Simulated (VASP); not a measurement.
# B13C2 (R-3m) in VASP: notebook

The runs below take B13C2 through single point, relaxation of cell and atoms, with PBEsol.

Everything below comes from runs of VASP 6.6.1. Logs are shortened: lines on timing, memory, paths and dates and some standing lists are left out, and cuts for length are marked.

### Step 1. The cell of the first run

The structure is trigonal, space group R-3m (No. 166). The conventional cell has a = 5.298 Å, b = 5.298 Å, c = 11.059 Å, α = 90.00°, β = 90.00°, γ = 120.00°. B (site symmetry -3m) has 2 C at 1.39 Å within 1.9 Å. Within 2.0 Å of B (site symmetry m) lie 1 C at 1.50 Å and 5 B at 1.67 to 1.70 Å. Within 2.1 Å of B (site symmetry m) lie 6 B at 1.59 to 1.70 Å. Within 1.9 Å of C (site symmetry 3m) lie 4 B at 1.39 to 1.50 Å.

### Step 2. Single point, PBEsol

INCAR

```
SYSTEM = B13C2
PREC = Accurate
ENCUT = 600
EDIFF = 1E-6
ISMEAR = 0
SIGMA = 0.3
LREAL = .FALSE.
LASPH = .TRUE.
NELM = 120
ALGO = Normal
ISIF = 2
LWAVE = .FALSE.
LCHARG = .TRUE.
GGA = PS
LELF = .TRUE.
LVHAR = .TRUE.
NBANDS = 36
GGA_COMPAT = .FALSE.
```

KPOINTS

```
regular mesh
0
G
  9 9 9
  0 0 0
```

POSCAR

```
B13C2
1.0
    2.6489511044      1.5293726332      3.6862881429
   -2.6489511044      1.5293726332      3.6862881429
    0.0000000000     -3.0587452664      3.6862881429
B C
13 2
Direct
    0.5000000000      0.5000000000      0.5000000000
    0.8029498813      0.3168728400      0.8029498813
    0.8029498813      0.8029498813      0.3168728400
    0.3168728400      0.8029498813      0.8029498813
    0.6831271600      0.1970501187      0.1970501187
    0.1970501187      0.6831271600      0.1970501187
    0.1970501187      0.1970501187      0.6831271600
    0.0115436096      0.3259492585      0.0115436096
    0.0115436096      0.0115436096      0.3259492585
    0.3259492585      0.0115436096      0.0115436096
    0.6740507415      0.9884563904      0.9884563904
    0.9884563904      0.6740507415      0.9884563904
    0.9884563904      0.9884563904      0.6740507415
    0.6261242765      0.6261242765      0.6261242765
    0.3738757235      0.3738757235      0.3738757235
```

Potentials or basis: VASP PAW PBE potentials, release 64 (B, C).

The run is started by

```sh
$ cat potpaw_PBE.64/B/POTCAR potpaw_PBE.64/C/POTCAR > POTCAR
$ mpirun -np 1 vasp_std > vasp.out
```

OUTCAR:

```text
SYSTEM = B13C2
   PREC = Accurate
   ENCUT = 600
   EDIFF = 1E-6
   ISMEAR = 0
   LREAL = .FALSE.
   LASPH = .TRUE.
   NELM = 120
   ISIF = 2
   GGA = PS

 ion  position               nearest neighbor table
   1  0.500  0.500  0.500-  14 1.39  15 1.39   5 2.15   6 2.15   2 2.15   4 2.15   3 2.15   7 2.15

   2  0.803  0.317  0.803-  14 1.50   7 1.67   5 1.67   8 1.69  13 1.70  11 1.70   1 2.15
   3  0.803  0.803  0.317-  14 1.50   6 1.67   5 1.67   9 1.69  12 1.70  11 1.70   1 2.15
   4  0.317  0.803  0.803-  14 1.50   7 1.67   6 1.67  10 1.69  13 1.70  12 1.70   1 2.15
   5  0.683  0.197  0.197-  15 1.50   3 1.67   2 1.67  11 1.69   9 1.70   8 1.70   1 2.15
   6  0.197  0.683  0.197-  15 1.50   3 1.67   4 1.67  12 1.69   9 1.70  10 1.70   1 2.15
   7  0.197  0.197  0.683-  15 1.50   4 1.67   2 1.67  13 1.69   8 1.70  10 1.70   1 2.15
   8  0.012  0.326  0.012-  12 1.59  10 1.67   9 1.67   2 1.69   7 1.70   5 1.70
   9  0.012  0.012  0.326-  13 1.59  10 1.67   8 1.67   3 1.69   6 1.70   5 1.70
  10  0.326  0.012  0.012-  11 1.59   8 1.67   9 1.67   4 1.69   7 1.70   6 1.70
  11  0.674  0.988  0.988-  10 1.59  12 1.67  13 1.67   5 1.69   3 1.70   2 1.70
  12  0.988  0.674  0.988-   8 1.59  11 1.67  13 1.67   6 1.69   3 1.70   4 1.70
  13  0.988  0.988  0.674-   9 1.59  11 1.67  12 1.67   7 1.69   2 1.70   4 1.70
  14  0.626  0.626  0.626-   1 1.39   2 1.50   4 1.50   3 1.50
  15  0.374  0.374  0.374-   1 1.39   5 1.50   6 1.50   7 1.50

  LATTYP: Found a trigonal (rhomboedric) cell.
 ALAT       =     4.7900566674
 COS(alpha) =     0.3883590177

  Lattice vectors:

 A1 = (   2.6489511044,   1.5293726332,   3.6862881429)
 A2 = (  -2.6489511044,   1.5293726332,   3.6862881429)
 A3 = (   0.0000000000,  -3.0587452664,   3.6862881429)

Analysis of symmetry for initial positions (statically):
=====================================================================
 Subroutine PRICEL returns:
 Original cell was already a primitive cell.

 Routine SETGRP: Setting up the symmetry group for a
 trigonal (rhombohedral) supercell.

 Subroutine GETGRP returns: Found 12 space group operations
 (whereof 12 operations were pure point group operations)
 out of a pool of 12 trial point group operations.

The static configuration has the point symmetry D_3d.

Analysis of symmetry for dynamics (positions and initial velocities):
=====================================================================
 Subroutine PRICEL returns:
 Original cell was already a primitive cell.

 Routine SETGRP: Setting up the symmetry group for a
 trigonal (rhombohedral) supercell.

 Subroutine GETGRP returns: Found 12 space group operations
 (whereof 12 operations were pure point group operations)
 out of a pool of 12 trial point group operations.
[... 149 lines left out ...]
  Fermi-wavevector in a.u.,A,eV,Ry     =   1.320276  2.494961 23.716720  1.743130
  Thomas-Fermi vector in A             =   2.450114
   LORBIT       =      0    0 simple, 1 ext, 2 COOP (PROOUT), +10 PAW based schemes
   GGA     = PS    functional components
   LHFCALC =     F    Hartree Fock is set to
   AEXX    =    0.0000 exact exchange contribution
   IVDW    =     0    specifies the selected vdW correction
   LEPSILON=     F    determine dielectric tensor
   LRPA    =     F    only Hartree local field effects (RPA)
 non-spin polarized calculation
 Gauss-broadening in eV      SIGMA  =   0.30
  energy-cutoff  :      600.00
  volume of cell :       89.60
 maximum number of plane-waves:      3016
   NGX = 19   NGY = 19   NGZ = 19

 number of electron      47.0000001 magnetization

 Free energy of the ion-electron system (eV)
  ---------------------------------------------------
  ext. energy  EPLUGINS =         0.00000000
  ---------------------------------------------------
  free energy    TOTEN  =      -108.00234385 eV

  energy without entropy =     -107.86623054  energy(sigma->0) =     -107.93428719

 E-fermi :   6.6511     XC(G=0): -12.5173

 val. band max:        6.6423744952   @ k =   0.3333   0.3333   0.0000
 cond. band min:       6.6581254787   @ k =  -0.4444   0.2222   0.0000
 fundamental gap:      0.0157509835
 Fermi energy:         6.6510554561

 k-point     1 :       0.0000    0.0000    0.0000
  band No.  band energies     occupation
      1     -10.2806      2.00000
      2      -6.7961      2.00000
      3      -6.1719      2.00000
      4      -4.1809      2.00000
      5      -4.1809      2.00000
      6      -3.3725      2.00000
[... 901 lines left out ...]
     34      16.5545      0.00000
     35      17.1481      0.00000

 [... further k-points ...]

 [bands above 35 left out]

------------------------ aborting loop because EDIFF is reached ----------------------------------------

  FORCE on cell =-STRESS in cart. coord.  units (eV):
  Direction    XX          YY          ZZ          XY          YZ          ZX
  --------------------------------------------------------------------------------------
  -------------------------------------------------------------------------------------
  Total       38.3792897     38.3792897     38.3603417      0.0000000     -0.0000000      0.0000000
  in kB      686.2458464    686.2458464    685.9070441      0.0000000     -0.0000000      0.0000000
  external PRESSURE =     686.1329123 kB  Pullay stress =       0.0000000 kB

 VOLUME and BASIS-vectors are now :
 -----------------------------------------------------------------------------
  energy-cutoff  :      600.00
  volume of cell :       89.60
      direct lattice vectors                 reciprocal lattice vectors
     2.648951104  1.529372633  3.686288143     0.188753956  0.108977147  0.090425197
    -2.648951104  1.529372633  3.686288143    -0.188753956  0.108977147  0.090425197
     0.000000000 -3.058745266  3.686288143     0.000000000 -0.217954295  0.090425197

 POSITION                                       TOTAL-FORCE (eV/Angst)
 -----------------------------------------------------------------------------------
      0.00000      0.00000      5.52943        -0.000000     -0.000000      0.000000
      1.28759     -0.74339      7.08789        -0.015001      0.008661     -0.005694
      0.00000      1.48679      7.08789         0.000000     -0.017322     -0.005694
     -1.28759     -0.74339      7.08789         0.015001      0.008661     -0.005694
      1.28759      0.74339      3.97097        -0.015001     -0.008661      0.005694
     -1.28759      0.74339      3.97097         0.015001     -0.008661      0.005694
      0.00000     -1.48679      3.97097         0.000000      0.017322      0.005694
     -0.83285      0.48084      1.28665        -0.018589      0.010733      0.028634
      0.00000     -0.96169      1.28665         0.000000     -0.021465      0.028634
      0.83285      0.48084      1.28665         0.018589      0.010733      0.028634
     -0.83285     -0.48084      9.77222        -0.018589     -0.010733     -0.028634
      0.83285     -0.48084      9.77222         0.018589     -0.010733     -0.028634
      0.00000      0.96169      9.77222         0.000000      0.021465     -0.028634
      0.00000      0.00000      6.92422         0.000000     -0.000000      0.022541
      0.00000      0.00000      4.13464         0.000000     -0.000000     -0.022541
 -----------------------------------------------------------------------------------
    total drift:                               -0.000000     -0.000000     -0.000000

  FREE ENERGIE OF THE ION-ELECTRON SYSTEM (eV)
  ---------------------------------------------------
  free  energy   TOTEN  =      -108.0023438487 eV

  energy  without entropy=     -107.8662305412  energy(sigma->0) =     -107.93428719
```

OSZICAR:

```text
N       E                     dE             d eps       ncg     rms          rms(c)
DAV:   1     0.145456754274E+03    0.14546E+03   -0.24782E+04  6120   0.137E+03
DAV:   2    -0.107898270278E+03   -0.25336E+03   -0.23826E+03  7912   0.278E+02
DAV:   3    -0.117518957746E+03   -0.96207E+01   -0.94851E+01  7968   0.479E+01
DAV:   4    -0.117611646410E+03   -0.92689E-01   -0.92530E-01  7704   0.503E+00
DAV:   5    -0.117612760623E+03   -0.11142E-02   -0.11137E-02  7632   0.533E-01    0.170E+01
DAV:   6    -0.109793357856E+03    0.78194E+01   -0.91015E+00  6984   0.134E+01    0.904E+00
DAV:   7    -0.108066120358E+03    0.17272E+01   -0.37625E+00  7328   0.901E+00    0.324E+00
DAV:   8    -0.108002835765E+03    0.63285E-01   -0.35018E-01  7452   0.293E+00    0.984E-01
DAV:   9    -0.108002381625E+03    0.45414E-03   -0.19796E-02  7336   0.678E-01    0.266E-01
DAV:  10    -0.108002293065E+03    0.88560E-04   -0.13769E-03  7396   0.197E-01    0.838E-02
DAV:  11    -0.108002340104E+03   -0.47039E-04   -0.21022E-04  7580   0.750E-02    0.216E-02
DAV:  12    -0.108002342894E+03   -0.27908E-05   -0.16305E-05  7512   0.217E-02    0.793E-03
DAV:  13    -0.108002343849E+03   -0.95423E-06   -0.23017E-06  5828   0.893E-03
   1 F= -.10800234E+03 E0= -.10793429E+03  d E =-.136113E+00
```

stdout:

```text
POSCAR found type information on POSCAR B C
 POSCAR found :  2 types and      15 ions
 scaLAPACK will be used
 -----------------------------------------------------------------------------
|                                                                             |
|                                                                             |
|     You enforced a specific xc type in the INCAR file but a different       |
|     I HOPE YOU KNOW WHAT YOU ARE DOING!                                     |
|                                                                             |
 -----------------------------------------------------------------------------

 LDA part: xc-table for (Slater+PW92), standard interpolation
 POSCAR, INCAR and KPOINTS ok, starting setup
 FFT: planning ... GRIDC
 FFT: planning ... GRID_SOFT
 FFT: planning ... GRID
 WAVECAR not read
 entering main loop
```

It took 9.6 min on 1 thread of Intel Xeon 8259CL, shared host; peak memory 0.4 GiB.

What came out:

| Property | Result |
| --- | --- |
| Free energy | -108.0023 eV |
| Pressure | 68.6 GPa |
| Largest force | 0.036 eV/Å |
| Band gap on the k mesh | zero (an odd number of electrons rules out a gap without spin polarisation) |

Forces in eV/Å, atoms in the order of the input:
```
B    0.000  0.000  0.000
B   -0.015  0.009 -0.006
B    0.000 -0.017 -0.006
B    0.015  0.009 -0.006
B   -0.015 -0.009  0.006
B    0.015 -0.009  0.006
B    0.000  0.017  0.006
B   -0.019  0.011  0.029
B    0.000 -0.021  0.029
B    0.019  0.011  0.029
B   -0.019 -0.011 -0.029
B    0.019 -0.011 -0.029
B    0.000  0.021 -0.029
C    0.000  0.000  0.023
C    0.000  0.000 -0.023
```

Caveat: the cell stands under pressure; so wide a smearing shifts energies and pressures; the PAW data sets were made with another functional, which shifts forces and pressure a little; an odd number of electrons without spin polarisation forces a metal; a magnetic or distorted state may lie lower.

### Step 3. Single point, PBEsol

INCAR

```
PREC     = Accurate       # precision mode
ENCUT    = 600            # plane-wave cutoff, eV
EDIFF    = 1E-6           # SCF threshold, eV
ISMEAR   = 0              # smearing method
SIGMA    = 0.3            # smearing width, eV
LREAL    = False          # projectors in reciprocal space
LASPH    = True           # aspherical terms in the spheres
NELM     = 120            # most SCF steps
ALGO     = Normal         # electronic algorithm
ISIF     = 2              # what is computed and relaxed
LWAVE    = False          # write WAVECAR
LCHARG   = False          # write CHGCAR
GGA      = PS             # functional
NBANDS   = 36             # bands
GGA_COMPAT= False
```

KPOINTS

```
regular mesh
0
Gamma
  9 9 9
```

POSCAR is that of step 2.

Potentials or basis: VASP PAW PBE potentials, release 64 (B, C).

The run is started by

```sh
$ cat potpaw_PBE.64/B/POTCAR potpaw_PBE.64/C/POTCAR > POTCAR
$ mpirun -np 1 vasp_std > vasp.out
```

Run time: 10 min. Hardware: 1 thread of Intel Xeon 8259CL, shared host; peak memory 0.4 GiB.

Results (log left out):

```
Free energy            : -108.0023 eV
Pressure               : 68.6 GPa
Largest force          : 0.036 eV/Å
Band gap on the k mesh : zero (an odd number of electrons rules out a gap without spin polarisation)
```

Forces on the atoms (eV/Å):
```
B    0.000  0.000  0.000
B   -0.015  0.009 -0.006
B    0.000 -0.017 -0.006
B    0.015  0.009 -0.006
B   -0.015 -0.009  0.006
B    0.015 -0.009  0.006
B    0.000  0.017  0.006
B   -0.019  0.011  0.029
B    0.000 -0.021  0.029
B    0.019  0.011  0.029
B   -0.019 -0.011 -0.029
B    0.019 -0.011 -0.029
B    0.000  0.021 -0.029
C    0.000  0.000  0.023
C    0.000  0.000 -0.023
```

Levels at points of the mesh, in eV from the Fermi level:
| k point | band 20 | band 21 | band 22 | band 23 | band 24 | band 25 | band 26 | band 27 | band 28 | band 29 |
| --- | --- | --- | --- | --- | --- | --- | --- | --- | --- | --- |
| (0.00, 0.00, 0.00) | -0.92 | -0.92 | -0.75 | 0.32 | 0.32 | 6.09 | 6.09 | 6.20 | 6.20 | 7.34 |

Caveat: the cell stands under pressure; so wide a smearing shifts energies and pressures; the PAW data sets were made with another functional, which shifts forces and pressure a little; an odd number of electrons without spin polarisation forces a metal; a magnetic or distorted state may lie lower.

### Step 4. Relaxation of cell and atoms, PBEsol, target pressure 68 GPa, at which the enthalpy is minimised

INCAR

```
ALGO = Normal
EDIFF = 1E-7
EDIFFG = -0.002
ENCUT = 600
GGA = PS
GGA_COMPAT = False
IBRION = 2
ISIF = 3
ISMEAR = 0
LASPH = True
LCHARG = False
LREAL = False
LWAVE = False
NELM = 120
NELMIN = 4
NSW = 100
PREC = Accurate
PSTRESS = 680.0
SIGMA = 0.3
```

KPOINTS

```
k-points
0
Gamma
  9 9 9
```

POSCAR is that of step 3.

The run is started by

```sh
$ cat potpaw_PBE.64/B/POTCAR potpaw_PBE.64/C/POTCAR > POTCAR
$ mpirun -np 1 vasp_std > vasp.out
```

It took 27 min on 1 thread of Intel Xeon 8259CL, shared host; peak memory 0.39 GiB.

It converged, with:

```yaml
Free_energy: -108.0506 eV
Relaxed_volume: 5.98 Å³/atom
Relaxed_cell: a = 4.792 Å, b = 4.792 Å, c = 4.792 Å, α = 67.15°, β = 67.15°, γ = 67.15°
Space_group_after_relaxing_to_0.1_Å: R-3m (No. 166)
Energy_change_on_relaxing_the_run_minimises_the_enthalpy: -3.2 meV/atom
Ionic_steps: 6
Pressure_after_relaxing: 68.0 GPa
Band_gap_on_the_k_mesh: zero (an odd number of electrons rules out a gap without spin polarisation)
```

The path:
```csv
step,energy change (eV),largest force (eV/Å),pressure (GPa),volume (Å³)
1,0.0000,0.0354,68.61,89.60
2,-0.1248,0.0877,66.96,89.90
3,-0.0418,0.0069,68.06,89.70
4,-0.0426,0.0074,68.05,89.70
5,-0.0564,0.0118,67.91,89.74
6,-0.0483,0.0019,67.99,89.72
```

Final structure:
```cif
data_structure
_symmetry_space_group_name_H-M 'P 1'
_symmetry_Int_Tables_number 1
_cell_length_a 4.7920
_cell_length_b 4.7920
_cell_length_c 4.7920
_cell_angle_alpha 67.150
_cell_angle_beta 67.150
_cell_angle_gamma 67.150
_cell_volume 89.72
loop_
_atom_site_label
_atom_site_type_symbol
_atom_site_fract_x
_atom_site_fract_y
_atom_site_fract_z
_atom_site_occupancy
B1 B 0.50000 0.50000 0.50000 1
B2 B 0.80292 0.31690 0.80292 1
B3 B 0.80292 0.80292 0.31690 1
B4 B 0.31690 0.80292 0.80292 1
B5 B 0.68310 0.19708 0.19708 1
B6 B 0.19708 0.68310 0.19708 1
B7 B 0.19708 0.19708 0.68310 1
B8 B 0.01155 0.32605 0.01155 1
B9 B 0.01155 0.01155 0.32605 1
B10 B 0.32605 0.01155 0.01155 1
B11 B 0.67395 0.98845 0.98845 1
B12 B 0.98845 0.67395 0.98845 1
B13 B 0.98845 0.98845 0.67395 1
C1 C 0.62615 0.62615 0.62615 1
C2 C 0.37385 0.37385 0.37385 1
```

Levels at points of the mesh, in eV from the Fermi level:
```
           k point  band 22  band 23  band 24  band 25  band 26  band 27
(0.00, 0.00, 0.00)    -0.75     0.32     0.32     6.08     6.08     6.19
```

Caveat: the cell is relaxed towards a set pressure, so the run minimises the enthalpy, not the energy; so wide a smearing shifts energies and pressures; the PAW data sets were made with another functional, which shifts forces and pressure a little; an odd number of electrons without spin polarisation forces a metal; a magnetic or distorted state may lie lower.
